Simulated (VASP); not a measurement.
# ZrTiS4 (P-3m1) in VASP: further runs

The runs below take ZrTiS4 through single point, with PBEsol.

Program: VASP 6.6.1. These are calculated values, not measurements. Logs are shortened: lines on timing, memory, paths and dates and some standing lists are left out, and cuts for length are marked.

## 1. The cell of the first run

Symmetry: P-3m1, No. 164, trigonal system. The conventional cell has a = 3.539 Å, b = 3.539 Å, c = 12.185 Å, α = 90.00°, β = 90.00°, γ = 120.00°. Within 3.3 Å of Zr (site symmetry -3m) lie 6 S at 2.54 Å. Within 3.2 Å of Ti (site symmetry -3m) lie 6 S at 2.45 Å. Within 3.2 Å of S (site symmetry 3m) lie 3 Ti at 2.45 Å. Within 3.3 Å of S (site symmetry 3m) lie 3 Zr at 2.54 Å.

## 2. Single point, PBEsol

The input, INCAR:

```
SYSTEM = ZrTiS4
ALGO = Normal
EDIFF = 1E-6
ENCUT = 520
GGA = PS
ISIF = 2
ISMEAR = 0
LASPH = .True.
LCHARG = .False.
LREAL = .False.
LWAVE = .False.
NBANDS = 33
NELM = 80
PREC = Accurate
SIGMA = 0.01
```

The input, KPOINTS:

```
k-points
0
Gamma
  6 6 2
  0 0 0
```

The input, POSCAR:

```
ZrTiS4
1.0
    3.5385194588      0.0000000000      0.0000000000
   -1.7692597294      3.0644479320      0.0000000000
    0.0000000000      0.0000000000     12.1854781849
Zr Ti S
1 1 4
Direct
    0.0000000000      0.0000000000      0.5000000000
    0.0000000000      0.0000000000      0.0000000000
    0.6666666667      0.3333333333      0.8897570000
    0.6666666667      0.3333333333      0.3766410000
    0.3333333333      0.6666666667      0.6233590000
    0.3333333333      0.6666666667      0.1102430000
```

Potentials or basis: VASP PAW PBE potentials, release 64 (Zr_sv, Ti_sv, S).

Launch:

```
$ cat potpaw_PBE.64/Zr_sv/POTCAR potpaw_PBE.64/Ti_sv/POTCAR potpaw_PBE.64/S/POTCAR > POTCAR
$ mpirun -np 1 vasp_std > vasp.out
```

OUTCAR:

```text
SYSTEM = ZrTiS4
   EDIFF = 1E-6
   ENCUT = 520
   GGA = PS
   ISIF = 2
   ISMEAR = 0
   LASPH = .True.
   LREAL = .False.
   NELM = 80
   PREC = Accurate

 ion  position               nearest neighbor table
   1  0.000  0.000  0.500-   4 2.54   5 2.54   4 2.54   5 2.54   4 2.54   5 2.54
   2  0.000  0.000  0.000-   3 2.45   6 2.45   3 2.45   6 2.45   3 2.45   6 2.45
   3  0.667  0.333  0.890-   2 2.45   2 2.45   2 2.45
   4  0.667  0.333  0.377-   1 2.54   1 2.54   1 2.54
   5  0.333  0.667  0.623-   1 2.54   1 2.54   1 2.54
   6  0.333  0.667  0.110-   2 2.45   2 2.45   2 2.45

  LATTYP: Found a hexagonal cell.
 ALAT       =     3.5385194588
 C/A-ratio  =     3.4436657271

  Lattice vectors:

 A1 = (   3.5385194588,   0.0000000000,   0.0000000000)
 A2 = (  -1.7692597294,   3.0644479320,   0.0000000000)
 A3 = (   0.0000000000,   0.0000000000,  12.1854781849)

Analysis of symmetry for initial positions (statically):
=====================================================================
 Subroutine PRICEL returns:
 Original cell was already a primitive cell.

 Routine SETGRP: Setting up the symmetry group for a
 hexagonal supercell.

 Subroutine GETGRP returns: Found 12 space group operations
 (whereof 12 operations were pure point group operations)
 out of a pool of 24 trial point group operations.

The static configuration has the point symmetry D_3d.

Analysis of symmetry for dynamics (positions and initial velocities):
=====================================================================
 Subroutine PRICEL returns:
 Original cell was already a primitive cell.

 Routine SETGRP: Setting up the symmetry group for a
 hexagonal supercell.

 Subroutine GETGRP returns: Found 12 space group operations
 (whereof 12 operations were pure point group operations)
 out of a pool of 24 trial point group operations.

The dynamic configuration has the point symmetry D_3d.

 Subroutine INISYM returns: Found 12 space group operations
 (whereof 12 operations are pure point group operations),
 and found     1 'primitive' translations

----------------------------------------------------------------------------------------

                                     Primitive cell

  volume of cell :     132.1346

  direct lattice vectors                    reciprocal lattice vectors
     3.538519459  0.000000000  0.000000000     0.282604070  0.163161526  0.000000000
    -1.769259729  3.064447932  0.000000000     0.000000000  0.326323051  0.000000000
     0.000000000  0.000000000 12.185478185     0.000000000  0.000000000  0.082064896

  length of vectors
     3.538519459  3.538519622 12.185478185     0.326323066  0.326323051  0.082064896

  position of ions in fractional coordinates (direct lattice)
     0.000000000  0.000000000  0.500000000
     0.000000000  0.000000000  0.000000000
     0.666666667  0.333333333  0.889757000
     0.666666667  0.333333333  0.376641000
     0.333333333  0.666666667  0.623359000
     0.333333333  0.666666667  0.110243000

  ion indices of the primitive-cell ions
   primitive index   ion index
                 1           1
                 2           2
                 3           3
                 4           4
                 5           5
                 6           6

----------------------------------------------------------------------------------------

 KPOINTS: k-points

Automatic generation of k-mesh.
 Grid dimensions read from file:
 generate k-points for:    6    6    2

 Generating k-lattice:

  Cartesian coordinates                     Fractional coordinates (reciprocal lattice)
     0.047100678  0.027193588  0.000000000     0.166666667  0.000000000  0.000000000
     0.000000000  0.054387175  0.000000000     0.000000000  0.166666667  0.000000000
     0.000000000  0.000000000  0.041032448     0.000000000  0.000000000  0.500000000

  Length of vectors
     0.054387178  0.054387175  0.041032448

  Shift w.r.t. Gamma in fractional coordinates (k-lattice)
     0.000000000  0.000000000  0.000000000

 Subroutine IBZKPT returns following result:
 ===========================================

 Found     14 irreducible k-points:

 Following reciprocal coordinates:
            Coordinates               Weight
  0.000000  0.000000  0.000000      1.000000
  0.166667  0.000000  0.000000      6.000000
  0.333333  0.000000  0.000000      6.000000
  0.500000  0.000000  0.000000      3.000000
  0.166667  0.166667  0.000000      6.000000
  0.333333  0.166667  0.000000     12.000000
  0.333333  0.333333  0.000000      2.000000
  0.000000  0.000000  0.500000      1.000000
  0.166667  0.000000  0.500000      6.000000
  0.333333  0.000000  0.500000      6.000000
  0.500000  0.000000  0.500000      3.000000
  0.166667  0.166667  0.500000      6.000000
  0.333333  0.166667  0.500000     12.000000
  0.333333  0.333333  0.500000      2.000000
   k-points           NKPTS =     14   k-points in BZ     NKDIM =     14   number of bands    NBANDS=     33
   number of dos      NEDOS =    301   number of ions     NIONS =      6
   total plane-waves  NPLWV =  75264
   dimension x,y,z NGX =    28 NGY =   28 NGZ =   96
   dimension x,y,z NGXF=    56 NGYF=   56 NGZF=  192
   ions per type =               1   1   4
   NGX,Y,Z   is equivalent  to a cutoff of  13.15, 13.15, 13.10 a.u.
   NGXF,Y,Z  is equivalent  to a cutoff of  26.31, 26.31, 26.19 a.u.
 SYSTEM =  ZrTiS4
   PREC   = accura    normal or accurate (medium, high low for compatibility)
   ISTART =      0    job   : 0-new  1-cont  2-samecut
   ICHARG =      2    charge: 1-file 2-atom 10-const
   ISPIN  =      1    spin polarized calculation?
   LNONCOLLINEAR =      F non collinear calculations
   LSORBIT =      F    spin-orbit coupling
   LASPH  =      T    aspherical Exc in radial PAW
   ENCUT  =  520.0 eV  38.22 Ry    6.18 a.u.   6.58  6.58 22.66*2*pi/ulx,y,z
   NELM   =     80;   NELMIN=  2; NELMDL= -5     # of ELM steps
   EDIFF  = 0.1E-05   stopping-criterion for ELM
   LREAL  =      F    real-space projection
   EDIFFG = 0.1E-04   stopping-criterion for IOM
   NSW    =      0    number of steps for IOM
   IBRION =     -1    ionic relax: 0-MD 1-quasi-New 2-CG
   NFREE  =      0    steps in history (QN), initial steepest desc. (CG)
   ISIF   =      2    stress and relaxation
   ISYM   =      2    0-nonsym 1-usesym 2-fastsym
   POTIM  = 0.5000    time-step for ionic-motion
   TEBEG  =    0.0;   TEEND  =   0.0 temperature during run
   PSTRESS=    0.0 pullay stress
   NELECT =      48.0000    total number of electrons
   NUPDOWN=      -1.0000    fix difference up-down
   EMIN   =  10.00;   EMAX   =-10.00  energy-range for DOS
   EFERMI =   0.00;   METHOD = LEGACY
   ISMEAR =     0;   SIGMA  =   0.01  broadening in eV -4-tet -1-fermi 0-gaus
   EFERMI_NEDOS =   21; number of points for ismear=-14 and -15
   IALGO  =     38    algorithm
   IMIX   =      4    mixing-type and parameters
     AMIX     =   0.40;   BMIX     =  1.00
     AMIX_MAG =   1.60;   BMIX_MAG =  1.00
  volume/ion in A,a.u.               =      22.02       148.61
  Fermi-wavevector in a.u.,A,eV,Ry     =   1.168108  2.207405 18.564836  1.364477
  Thomas-Fermi vector in A             =   2.304599
   LORBIT       =      0    0 simple, 1 ext, 2 COOP (PROOUT), +10 PAW based schemes
   GGA     = PS    functional components
   LHFCALC =     F    Hartree Fock is set to
   AEXX    =    0.0000 exact exchange contribution
   IVDW    =     0    specifies the selected vdW correction
   LEPSILON=     F    determine dielectric tensor
   LRPA    =     F    only Hartree local field effects (RPA)
 non-spin polarized calculation
 Gauss-broadening in eV      SIGMA  =   0.01
  energy-cutoff  :      520.00
  volume of cell :      132.13
 maximum number of plane-waves:      3609
 NGX is ok and might be reduce to    28
   NGX = 13   NGY = 13   NGZ = 45

 number of electron      48.0000000 magnetization

 Free energy of the ion-electron system (eV)
  ---------------------------------------------------
  ext. energy  EPLUGINS =         0.00000000
  ---------------------------------------------------
  free energy    TOTEN  =       -43.43303695 eV

  energy without entropy =      -43.43303695  energy(sigma->0) =      -43.43303695

 E-fermi :   4.4085     XC(G=0):  -9.6707

 val. band max:        4.3330923707   @ k =   0.0000   0.0000   0.0000
 cond. band min:       4.6831629910   @ k =   0.5000   0.0000   0.0000
 fundamental gap:      0.3500706204
 Fermi energy:         4.4085291454

 k-point     1 :       0.0000    0.0000    0.0000
  band No.  band energies     occupation
      1     -53.1198      2.00000
      2     -44.4541      2.00000
      3     -29.4516      2.00000
      4     -29.3937      2.00000
      5     -29.3937      2.00000
      6     -22.6019      2.00000
[... 25 lines left out ...]
     32       8.0906      0.00000
     33       9.3712      0.00000

 k-point     2 :       0.1667    0.0000    0.0000
  band No.  band energies     occupation
      1     -53.1179      2.00000
      2     -44.4463      2.00000
      3     -29.4473      2.00000
      4     -29.4165      2.00000
      5     -29.3989      2.00000
      6     -22.5802      2.00000
[... 25 lines left out ...]
     32       7.8801      0.00000
     33       8.7671      0.00000

 k-point     3 :       0.3333    0.0000    0.0000
  band No.  band energies     occupation
      1     -53.1142      2.00000
      2     -44.4306      2.00000
      3     -29.4621      2.00000
      4     -29.4387      2.00000
      5     -29.4093      2.00000
      6     -22.6765      2.00000
[... 25 lines left out ...]
     32       7.9731      0.00000
     33       9.6080      0.00000

 k-point     4 :       0.5000    0.0000    0.0000
  band No.  band energies     occupation
      1     -53.1124      2.00000
      2     -44.4227      2.00000
      3     -29.4845      2.00000
      4     -29.4345      2.00000
      5     -29.4145      2.00000
      6     -22.7676      2.00000
[... 313 lines left out ...]
     32       7.9743      0.00000
     33       8.8361      0.00000

 k-point    13 :       0.3333    0.1667    0.5000
  band No.  band energies     occupation
      1     -53.1124      2.00000
      2     -44.4227      2.00000
      3     -29.4726      2.00000
      4     -29.4347      2.00000
      5     -29.4262      2.00000
      6     -22.7187      2.00000
[... 25 lines left out ...]
     32       8.1329      0.00000
     33       9.1875      0.00000

 k-point    14 :       0.3333    0.3333    0.5000
  band No.  band energies     occupation
      1     -53.1114      2.00000
      2     -44.4188      2.00000
      3     -29.4564      2.00000
      4     -29.4564      2.00000
      5     -29.4325      2.00000
      6     -22.6503      2.00000
[... 25 lines left out ...]
     32       7.7029      0.00000
     33       9.6768      0.00000

------------------------ aborting loop because EDIFF is reached ----------------------------------------

  FORCE on cell =-STRESS in cart. coord.  units (eV):
  Direction    XX          YY          ZZ          XY          YZ          ZX
  --------------------------------------------------------------------------------------
  -------------------------------------------------------------------------------------
  Total       -1.1153353     -1.1153354     -0.7962833      0.0000000     -0.0000000      0.0000000
  in kB      -13.5238270    -13.5238287     -9.6552109      0.0000000     -0.0000000      0.0000000
  external PRESSURE =     -12.2342889 kB  Pullay stress =       0.0000000 kB

 VOLUME and BASIS-vectors are now :
 -----------------------------------------------------------------------------
  energy-cutoff  :      520.00
  volume of cell :      132.13
      direct lattice vectors                 reciprocal lattice vectors
     3.538519459  0.000000000  0.000000000     0.282604070  0.163161526  0.000000000
    -1.769259729  3.064447932  0.000000000     0.000000000  0.326323051  0.000000000
     0.000000000  0.000000000 12.185478185     0.000000000  0.000000000  0.082064896

 POSITION                                       TOTAL-FORCE (eV/Angst)
 -----------------------------------------------------------------------------------
      0.00000      0.00000      6.09274        -0.000000      0.000000     -0.000000
      0.00000      0.00000      0.00000        -0.000000      0.000000     -0.000000
      1.76926      1.02148     10.84211         0.000000     -0.000000     -0.015372
      1.76926      1.02148      4.58955         0.000000     -0.000000      0.072823
     -0.00000      2.04297      7.59593        -0.000000      0.000000     -0.072823
     -0.00000      2.04297      1.34336         0.000000      0.000000      0.015372
 -----------------------------------------------------------------------------------
    total drift:                                0.000000      0.000000      0.000000

  FREE ENERGIE OF THE ION-ELECTRON SYSTEM (eV)
  ---------------------------------------------------
  free  energy   TOTEN  =       -43.4330369531 eV

  energy  without entropy=      -43.4330369531  energy(sigma->0) =      -43.43303695
```

It took 2.4 min on 1 thread of AMD EPYC 7R13, shared host; peak memory 0.25 GiB.

What came out:

```yaml
Free_energy: -43.4330 eV
Pressure: -1.2 GPa
Largest_force: 0.073 eV/Å
Band_gap_on_the_k_mesh: 0.35 eV, indirect (least direct gap 0.47 eV)
```

Forces on the atoms (eV/Å):
```
Zr   0.000  0.000  0.000
Ti   0.000  0.000  0.000
S    0.000  0.000 -0.015
S    0.000  0.000  0.073
S    0.000  0.000 -0.073
S    0.000  0.000  0.015
```

Stress tensor (GPa, compression positive):
```
-1.35  0.00  0.00
 0.00 -1.35  0.00
 0.00  0.00 -0.97
```

Caveat: the PAW data sets were made with another functional, which shifts forces and pressure a little; this functional lacks dispersion, which binds the layers, so the pressure and a relaxed spacing across them are unreliable.

## 3. Single point, PBEsol

This run uses another cell than the first one, of 22.63 Å³/atom, 1.027 times its volume.

The input, INCAR:

```
PREC = Accurate
ENCUT = 520
EDIFF = 1E-7
ISMEAR = 0
SIGMA = 0.01
LREAL = False
LASPH = True
NELM = 100
ALGO = Normal
ISIF = 2
LWAVE = False
LCHARG = False
GGA = PS
NBANDS = 33
```

The input, KPOINTS:

```
Automatic mesh
0
Gamma
  6 6 2
```

Changes to POSCAR since step 2:

```diff
@@ -2,5 +2,5 @@
 1.0
-    3.5385194588      0.0000000000      0.0000000000
-   -1.7692597294      3.0644479320      0.0000000000
-    0.0000000000      0.0000000000     12.1854781849
+    3.5705440000      0.0000000000      0.0000000000
+   -1.7852720000      3.0921820000      0.0000000000
+    0.0000000000      0.0000000000     12.2957600000
 Zr Ti S
```

Potentials or basis: VASP PAW PBE potentials, release 64 (Zr_sv, Ti_sv, S).

Launch:

```
$ cat potpaw_PBE.64/Zr_sv/POTCAR potpaw_PBE.64/Ti_sv/POTCAR potpaw_PBE.64/S/POTCAR > POTCAR
$ mpirun -np 1 vasp_std > vasp.out
```

It took 2.8 min on 1 thread of AMD EPYC 7R13, shared host; peak memory 0.25 GiB.

Results (log left out):

```
Free energy            : -43.3801 eV
Pressure               : -3.5 GPa
Largest force          : 0.405 eV/Å
Band gap on the k mesh : 0.38 eV, indirect (least direct gap 0.49 eV)
```

Forces on the atoms (eV/Å):
```
Zr   0.000  0.000  0.000
Ti   0.000  0.000  0.000
S    0.000  0.000  0.260
S    0.000  0.000  0.405
S    0.000  0.000 -0.405
S    0.000  0.000 -0.260
```

Stress tensor (GPa, compression positive):
```
-3.75  0.00  0.00
 0.00 -3.75  0.00
 0.00  0.00 -3.03
```

Levels at points of the mesh, in eV from the valence-band top:
| k point | band 20 | band 21 | band 22 | band 23 | band 24 | band 25 | band 26 | band 27 | band 28 | band 29 |
| --- | --- | --- | --- | --- | --- | --- | --- | --- | --- | --- |
| (0.00, 0.00, 0.00) | -0.20 | -0.09 | -0.09 | 0.00 | 0.00 | 0.49 | 0.49 | 1.32 | 1.51 | 1.51 |
| (0.50, 0.00, 0.00) | -2.31 | -1.88 | -1.44 | -1.10 | -0.99 | 0.38 | 0.65 | 1.32 | 1.56 | 3.47 |
| (0.00, 0.00, 0.50) | -0.78 | -0.07 | -0.07 | -0.02 | -0.02 | 0.49 | 0.49 | 1.42 | 1.51 | 1.51 |
| (0.50, 0.00, 0.50) | -2.29 | -1.49 | -1.47 | -1.42 | -1.00 | 0.43 | 0.63 | 1.32 | 1.56 | 3.48 |

Caveat: the PAW data sets were made with another functional, which shifts forces and pressure a little; this functional lacks dispersion, which binds the layers, so the pressure and a relaxed spacing across them are unreliable.

## 4. Single point, PBEsol

This run uses another cell than the first one, of 23.23 Å³/atom, 1.055 times its volume.

The input, INCAR:

```
PREC = Accurate ; ENCUT = 520
EDIFF = 1E-6 ; ISMEAR = 0
SIGMA = 0.01 ; LREAL = False
LASPH = True ; NELM = 80
ALGO = Normal ; ISIF = 2
LWAVE = False ; LCHARG = True
GGA = PS ; LELF = True
LVHAR = True ; NBANDS = 33
```

The input, KPOINTS:

```
regular mesh
0
Gamma
  6 6 2
```

Changes to POSCAR since step 3:

```diff
@@ -2,5 +2,5 @@
 1.0
-    3.5705440000      0.0000000000      0.0000000000
-   -1.7852720000      3.0921820000      0.0000000000
-    0.0000000000      0.0000000000     12.2957600000
+    3.6020041585      0.0000000000      0.0000000000
+   -1.8010020792      3.1194272981      0.0000000000
+    0.0000000000      0.0000000000     12.4040982695
 Zr Ti S
```

Launch:

```
$ cat potpaw_PBE.64/Zr_sv/POTCAR potpaw_PBE.64/Ti_sv/POTCAR potpaw_PBE.64/S/POTCAR > POTCAR
$ mpirun -np 1 vasp_std > vasp.out
```

Wall time 2.6 min (1 thread of AMD EPYC 7R13, shared host); peak memory 0.25 GiB.

It converged, with:

- Free energy: -43.2790 eV
- Pressure: -5.5 GPa
- Largest force: 0.706 eV/Å
- Band gap on the k mesh: 0.40 eV, indirect (least direct gap 0.51 eV)

Forces in eV/Å, atoms in the order of the input:
```
Zr   0.000  0.000  0.000
Ti   0.000  0.000  0.000
S    0.000  0.000  0.508
S    0.000  0.000  0.706
S    0.000  0.000 -0.706
S    0.000  0.000 -0.508
```

Stress tensor (GPa, compression positive):
```
-5.83  0.00  0.00
 0.00 -5.83  0.00
 0.00  0.00 -4.81
```

Levels at points of the mesh, in eV from the valence-band top:
```
           k point  band 20  band 21  band 22  band 23  band 24  band 25  band 26  band 27  band 28  band 29
(0.00, 0.00, 0.00)    -0.18    -0.09    -0.09     0.00     0.00     0.51     0.51     1.30     1.51     1.51
(0.50, 0.00, 0.00)    -2.22    -1.81    -1.39    -1.07    -0.96     0.40     0.67     1.29     1.52     3.39
(0.00, 0.00, 0.50)    -0.73    -0.07    -0.07    -0.02    -0.02     0.51     0.51     1.38     1.51     1.51
(0.50, 0.00, 0.50)    -2.21    -1.44    -1.41    -1.38    -0.98     0.45     0.66     1.29     1.52     3.39
```

Caveat: the PAW data sets were made with another functional, which shifts forces and pressure a little; this functional lacks dispersion, which binds the layers, so the pressure and a relaxed spacing across them are unreliable. A hybrid or GW would open this gap; PBEsol tends to underestimate it.

(Part 1 of 2 ends here.)
